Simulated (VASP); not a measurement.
# TiGeSb (P4/nmm) in VASP: notebook, part 2 of 2

VASP 6.6.1. The steps go on from the part before.

## Step 3: Single point, LDA

INCAR

```
ALGO     = Normal         # electronic algorithm
EDIFF    = 1E-6           # SCF threshold, eV
ENCUT    = 500            # plane-wave cutoff, eV
GGA      = CA             # functional
GGA_COMPAT= False        
ISIF     = 2              # what is computed and relaxed
ISMEAR   = 1              # smearing method
LASPH    = True           # aspherical terms in the spheres
LCHARG   = True           # write CHGCAR
LELF     = True           # ELF
LREAL    = False          # projectors in reciprocal space
LVHAR    = True         
LWAVE    = False          # write WAVECAR
NBANDS   = 40             # bands
NELM     = 120            # most SCF steps
PREC     = Accurate       # precision mode
SIGMA    = 0.1            # smearing width, eV
```

KPOINTS

```
k-points
0
Gamma
  6 6 3
```

POSCAR

```
TiGeSb
1.0
    3.7022000000      0.0000000000      0.0000000000
    0.0000000000      3.7022000000      0.0000000000
    0.0000000000      0.0000000000      8.2137000000
Ti Ge Sb
2 2 2
Direct
    0.5000000000      0.0000000000      0.2487500000
    0.0000000000      0.5000000000      0.7512500000
    0.0000000000      0.0000000000      0.0000000000
    0.5000000000      0.5000000000      0.0000000000
    0.5000000000      0.0000000000      0.6155600000
    0.0000000000      0.5000000000      0.3844400000
```

Potentials or basis: VASP PAW LDA potentials, release 64 (Ti_sv, Ge_d, Sb).

The run is started by

```console
$ cat potpaw_LDA.64/Ti_sv/POTCAR potpaw_LDA.64/Ge_d/POTCAR potpaw_LDA.64/Sb/POTCAR > POTCAR
$ mpirun -np 1 vasp_std > vasp.out
```

OUTCAR:

```text
EDIFF = 1E-6
   ENCUT = 500
   GGA = CA
   ISIF = 2
   ISMEAR = 1
   LASPH = True
   LREAL = False
   NELM = 120
   PREC = Accurate

 ion  position               nearest neighbor table
   1  0.500  0.000  0.249-   3 2.76   4 2.76   4 2.76   3 2.76   6 2.85   6 2.85   6 2.85   6 2.85
                             5 3.01
   2  0.000  0.500  0.751-   3 2.76   4 2.76   3 2.76   4 2.76   5 2.85   5 2.85   5 2.85   5 2.85
                             6 3.01
   3  0.000  0.000  0.000-   4 2.62   4 2.62   4 2.62   4 2.62   2 2.76   1 2.76   1 2.76   2 2.76

   4  0.500  0.500  0.000-   3 2.62   3 2.62   3 2.62   3 2.62   2 2.76   2 2.76   1 2.76   1 2.76

   5  0.500  0.000  0.616-   2 2.85   2 2.85   2 2.85   2 2.85   1 3.01   6 3.23   6 3.23   6 3.23
                             6 3.23
   6  0.000  0.500  0.384-   1 2.85   1 2.85   1 2.85   1 2.85   2 3.01   5 3.23   5 3.23   5 3.23
                             5 3.23

  LATTYP: Found a simple tetragonal cell.
 ALAT       =     3.7022000000
 C/A-ratio  =     2.2185997515

  Lattice vectors:

 A1 = (   3.7022000000,   0.0000000000,   0.0000000000)
 A2 = (   0.0000000000,   3.7022000000,   0.0000000000)
 A3 = (   0.0000000000,   0.0000000000,   8.2137000000)

Analysis of symmetry for initial positions (statically):
=====================================================================
 Subroutine PRICEL returns:
 Original cell was already a primitive cell.

 Routine SETGRP: Setting up the symmetry group for a
 simple tetragonal supercell.

 Subroutine GETGRP returns: Found 16 space group operations
 (whereof  8 operations were pure point group operations)
 out of a pool of 16 trial point group operations.

The static configuration has the point symmetry D_2d.
 The point group associated with its full space group is D_4h.

Analysis of symmetry for dynamics (positions and initial velocities):
=====================================================================
 Subroutine PRICEL returns:
 Original cell was already a primitive cell.

 Routine SETGRP: Setting up the symmetry group for a
 simple tetragonal supercell.

 Subroutine GETGRP returns: Found 16 space group operations
 (whereof  8 operations were pure point group operations)
 out of a pool of 16 trial point group operations.

The dynamic configuration has the point symmetry D_2d.
 The point group associated with its full space group is D_4h.

 Subroutine INISYM returns: Found 16 space group operations
 (whereof  8 operations are pure point group operations),
 and found     1 'primitive' translations

----------------------------------------------------------------------------------------

                                     Primitive cell

  volume of cell :     112.5793

  direct lattice vectors                    reciprocal lattice vectors
     3.702200000  0.000000000  0.000000000     0.270109665  0.000000000  0.000000000
     0.000000000  3.702200000  0.000000000     0.000000000  0.270109665  0.000000000
     0.000000000  0.000000000  8.213700000     0.000000000  0.000000000  0.121747812

  length of vectors
     3.702200000  3.702200000  8.213700000     0.270109665  0.270109665  0.121747812

[... 31 lines left out ...]

  Length of vectors
     0.045018277  0.045018277  0.040582604

  Shift w.r.t. Gamma in fractional coordinates (k-lattice)
     0.000000000  0.000000000  0.000000000

 Subroutine IBZKPT returns following result:
 ===========================================

 Found     20 irreducible k-points:

 Following reciprocal coordinates:
            Coordinates               Weight
  0.000000  0.000000  0.000000      1.000000
  0.166667  0.000000  0.000000      4.000000
  0.333333  0.000000  0.000000      4.000000
  0.500000  0.000000  0.000000      2.000000
  0.166667  0.166667  0.000000      4.000000
  0.333333  0.166667  0.000000      8.000000
[... 12 lines left out ...]
  0.500000  0.333333  0.333333      8.000000
  0.500000  0.500000  0.333333      2.000000
   k-points           NKPTS =     20   k-points in BZ     NKDIM =     20   number of bands    NBANDS=     40
   number of dos      NEDOS =    301   number of ions     NIONS =      6
   total plane-waves  NPLWV =  47040
   dimension x,y,z NGX =    28 NGY =   28 NGZ =   60
   dimension x,y,z NGXF=    56 NGYF=   56 NGZF=  120
   ions per type =               2   2   2
   NGX,Y,Z   is equivalent  to a cutoff of  12.57, 12.57, 12.14 a.u.
   NGXF,Y,Z  is equivalent  to a cutoff of  25.15, 25.15, 24.29 a.u.
 SYSTEM =  unknown system
   PREC   = accura    normal or accurate (medium, high low for compatibility)
   ISTART =      0    job   : 0-new  1-cont  2-samecut
   ICHARG =      2    charge: 1-file 2-atom 10-const
   ISPIN  =      1    spin polarized calculation?
   LNONCOLLINEAR =      F non collinear calculations
   LSORBIT =      F    spin-orbit coupling
   LASPH  =      T    aspherical Exc in radial PAW
   ENCUT  =  500.0 eV  36.75 Ry    6.06 a.u.   6.75  6.75 14.98*2*pi/ulx,y,z
   NELM   =    120;   NELMIN=  2; NELMDL= -5     # of ELM steps
   EDIFF  = 0.1E-05   stopping-criterion for ELM
   LREAL  =      F    real-space projection
[... 7 lines left out ...]
   TEBEG  =    0.0;   TEEND  =   0.0 temperature during run
   PSTRESS=    0.0 pullay stress
   NELECT =      62.0000    total number of electrons
   NUPDOWN=      -1.0000    fix difference up-down
   EMIN   =  10.00;   EMAX   =-10.00  energy-range for DOS
   EFERMI =   0.00;   METHOD = LEGACY
   ISMEAR =     1;   SIGMA  =   0.10  broadening in eV -4-tet -1-fermi 0-gaus
   EFERMI_NEDOS =   21; number of points for ismear=-14 and -15
   IALGO  =     38    algorithm
   IMIX   =      4    mixing-type and parameters
     AMIX     =   0.40;   BMIX     =  1.00
     AMIX_MAG =   1.60;   BMIX_MAG =  1.00
  volume/ion in A,a.u.               =      18.76       126.62
  Fermi-wavevector in a.u.,A,eV,Ry     =   1.341897  2.535818 24.499843  1.800688
  Thomas-Fermi vector in A             =   2.470094
   LORBIT       =      0    0 simple, 1 ext, 2 COOP (PROOUT), +10 PAW based schemes
   GGA     = CA    functional components
   LHFCALC =     F    Hartree Fock is set to
   AEXX    =    0.0000 exact exchange contribution
   IVDW    =     0    specifies the selected vdW correction
   LEPSILON=     F    determine dielectric tensor
   LRPA    =     F    only Hartree local field effects (RPA)
 non-spin polarized calculation
 Methfessel and Paxton  Order N= 1 SIGMA  =   0.10
  energy-cutoff  :      500.00
  volume of cell :      112.58
 maximum number of plane-waves:      2888
 NGX is ok and might be reduce to    28
   NGX = 13   NGY = 13   NGZ = 29

 number of electron      61.9999985 magnetization

 Free energy of the ion-electron system (eV)
  ---------------------------------------------------
  ext. energy  EPLUGINS =         0.00000000
  ---------------------------------------------------
  free energy    TOTEN  =       -40.23646690 eV

  energy without entropy =      -40.23690011  energy(sigma->0) =      -40.23661130

 E-fermi :   8.7571     XC(G=0): -11.6416

 val. band max:        8.7556402627   @ k =   0.1667   0.1667   0.0000
 cond. band min:       8.8996234969   @ k =   0.1667   0.0000   0.0000
 fundamental gap:      0.1439832341
 Fermi energy:         8.7571373182

 k-point     1 :       0.0000    0.0000    0.0000
  band No.  band energies     occupation
      1     -47.3280      2.00000
      2     -47.3277      2.00000
      3     -23.9954      2.00000
      4     -23.9954      2.00000
      5     -23.9950      2.00000
      6     -23.9950      2.00000
[... 849 lines left out ...]
     39      11.7317      0.00000
     40      11.7317      0.00000

------------------------ aborting loop because EDIFF is reached ----------------------------------------

  FORCE on cell =-STRESS in cart. coord.  units (eV):
  Direction    XX          YY          ZZ          XY          YZ          ZX
  --------------------------------------------------------------------------------------
  -------------------------------------------------------------------------------------
  Total       -3.5771362     -3.5771362     -3.6620531      0.0000000      0.0000000     -0.0000000
  in kB      -50.9081677    -50.9081677    -52.1166673      0.0000000      0.0000000     -0.0000000
  external PRESSURE =     -51.3110009 kB  Pullay stress =       0.0000000 kB

 VOLUME and BASIS-vectors are now :
 -----------------------------------------------------------------------------
  energy-cutoff  :      500.00
  volume of cell :      112.58
      direct lattice vectors                 reciprocal lattice vectors
     3.702200000  0.000000000  0.000000000     0.270109665  0.000000000  0.000000000
     0.000000000  3.702200000  0.000000000     0.000000000  0.270109665  0.000000000
     0.000000000  0.000000000  8.213700000     0.000000000  0.000000000  0.121747812

 POSITION                                       TOTAL-FORCE (eV/Angst)
 -----------------------------------------------------------------------------------
      1.85110      0.00000      2.04316         0.000000      0.000000     -0.138846
      0.00000      1.85110      6.17054        -0.000000     -0.000000      0.138846
      0.00000      0.00000      0.00000        -0.000000      0.000000      0.000000
      1.85110      1.85110      0.00000         0.000000     -0.000000      0.000000
      1.85110      0.00000      5.05603         0.000000     -0.000000      0.078590
      0.00000      1.85110      3.15767         0.000000      0.000000     -0.078590
 -----------------------------------------------------------------------------------
    total drift:                                0.000000      0.000000      0.000000

  FREE ENERGIE OF THE ION-ELECTRON SYSTEM (eV)
  ---------------------------------------------------
  free  energy   TOTEN  =       -40.2364669010 eV

  energy  without entropy=      -40.2369001086  energy(sigma->0) =      -40.23661130
```

Run time: 85 s. Hardware: 1 thread of Intel Xeon 8481C, shared host; peak memory 0.22 GiB.

What came out:

```
Free energy            : -40.2365 eV
Pressure               : -5.1 GPa
Largest force          : 0.139 eV/Å
Band gap on the k mesh : zero (bands 31 and 32 overlap by 2.29 eV)
```

Forces on the atoms (eV/Å):
```
Ti   0.000  0.000 -0.139
Ti   0.000  0.000  0.139
Ge   0.000  0.000  0.000
Ge   0.000  0.000  0.000
Sb   0.000  0.000  0.079
Sb   0.000  0.000 -0.079
```

Stress tensor (GPa, compression positive):
```
-5.09  0.00  0.00
 0.00 -5.09  0.00
 0.00  0.00 -5.21
```

Levels at points of the mesh, in eV from the Fermi level:
```csv
k point,band 29,band 30,band 31,band 32,band 33,band 34
"(0.00, 0.00, 0.00)",-1.08,0.30,0.50,0.50,0.73,1.19
"(0.50, 0.00, 0.00)",-0.98,-0.98,-0.06,-0.06,1.68,1.68
"(0.50, 0.50, 0.00)",-2.07,-2.07,-1.28,-1.28,1.86,1.86
```

Caveat: the cell stands under tension; spin-orbit coupling is left out, which moves the levels of the heavy elements.

## Step 4: Single point, r2SCAN

POSCAR is that of step 3.

INCAR.step1

```
SYSTEM = TiGeSb
PREC     = Accurate       ! precision mode
ENCUT    = 550            ! plane-wave cutoff, eV
ISMEAR   = 1              ! smearing method
SIGMA    = 0.1            ! smearing width, eV
LREAL    = .False.        ! projectors in reciprocal space
LASPH    = .True.         ! aspherical terms in the spheres
NELM     = 120            ! most SCF steps
NBANDS   = 40             ! bands
GGA      = PE             ! functional
ALGO     = Normal         ! electronic algorithm
EDIFF    = 1E-5           ! SCF threshold, eV
LWAVE    = .True.         ! write WAVECAR
LCHARG   = .False.        ! write CHGCAR
GGA_COMPAT= .False.
```

INCAR.step2

```
SYSTEM = TiGeSb
PREC     = Accurate       ! precision mode
ENCUT    = 550            ! plane-wave cutoff, eV
EDIFF    = 1E-6           ! SCF threshold, eV
ISMEAR   = 1              ! smearing method
SIGMA    = 0.1            ! smearing width, eV
LREAL    = .False.        ! projectors in reciprocal space
LASPH    = .True.         ! aspherical terms in the spheres
NELM     = 120            ! most SCF steps
ALGO     = Normal         ! electronic algorithm
ISIF     = 2              ! what is computed and relaxed
LWAVE    = .False.        ! write WAVECAR
LCHARG   = .False.        ! write CHGCAR
METAGGA  = R2SCAN         ! meta-GGA
LMIXTAU  = .True.       
NBANDS   = 40             ! bands
ISTART   = 1            
GGA_COMPAT= .False.
```

KPOINTS

```
regular mesh
0
Gamma
  6 6 3
  0 0 0
```

Potentials or basis: VASP PAW PBE potentials, release 64 (Ti_sv, Ge_d, Sb).

The run is started by

```console
$ cat potpaw_PBE.64/Ti_sv/POTCAR potpaw_PBE.64/Ge_d/POTCAR potpaw_PBE.64/Sb/POTCAR > POTCAR
$ cp INCAR.step1 INCAR
$ mpirun -np 1 vasp_std > vasp.out
$ cp INCAR.step2 INCAR
$ mpirun -np 1 vasp_std > vasp.out
```

Run time: 6.3 min. Hardware: 1 thread of Intel Xeon 8481C, shared host; peak memory 0.29 GiB.

It converged, with:

- Free energy: -107.7510 eV
- Pressure: 0.4 GPa
- Largest force: 0.163 eV/Å
- Band gap on the k mesh: zero (bands 31 and 32 overlap by 2.47 eV)

Forces on the atoms (eV/Å):
```
Ti   0.000  0.000 -0.163
Ti   0.000  0.000  0.163
Ge   0.000  0.000  0.000
Ge   0.000  0.000  0.000
Sb   0.000  0.000 -0.022
Sb   0.000  0.000  0.022
```

Stress tensor (GPa, compression positive):
```
0.24 0.00 0.00
0.00 0.24 0.00
0.00 0.00 0.61
```

Levels at points of the mesh, in eV from the Fermi level:
```
           k point  band 28  band 29  band 30  band 31  band 32  band 33  band 34  band 35
(0.00, 0.00, 0.00)    -1.53    -1.10     0.36     0.54     0.54     0.96     1.27     1.32
(0.50, 0.00, 0.00)    -1.12    -1.07    -1.07    -0.09    -0.09     1.90     1.90     2.37
(0.50, 0.50, 0.00)    -2.45    -2.39    -2.39    -1.39    -1.39     2.11     2.11     2.32
```

Caveat: the PAW data sets were made with another functional, which shifts forces and pressure a little; spin-orbit coupling is left out, which moves the levels of the heavy elements.

## Step 5: The runs side by side

| level | potentials or basis | cutoff (eV) | gap on the mesh (eV) | pressure (GPa) | largest force (eV/Å) |
| --- | --- | --- | --- | --- | --- |
| PBEsol | VASP PAW PBE potentials, release 64 (Ti_sv, Ge_d, Sb) | 500 | none | -2.5 | 0.13 |
| LDA | VASP PAW LDA potentials, release 64 (Ti_sv, Ge_d, Sb) | 500 | none | -5.1 | 0.14 |
| r2SCAN | VASP PAW PBE potentials, release 64 (Ti_sv, Ge_d, Sb) | 550 | none | 0.4 | 0.16 |

Alike in all rows: task single point; no spin polarisation; cell as given; k mesh 6 × 6 × 3; smearing methfessel-paxton 0.1 eV.

Caveats: spin-orbit coupling is left out, which moves the levels of the heavy elements; the PAW data sets were made with another functional, which shifts forces and pressure a little (at least some runs); the cell stands under tension (at least some runs).

Total energies depend on the potentials used, so only differences within one code and one set of settings carry meaning.

The gap in the log of VASP goes by the Fermi energy; the results here count the filled bands.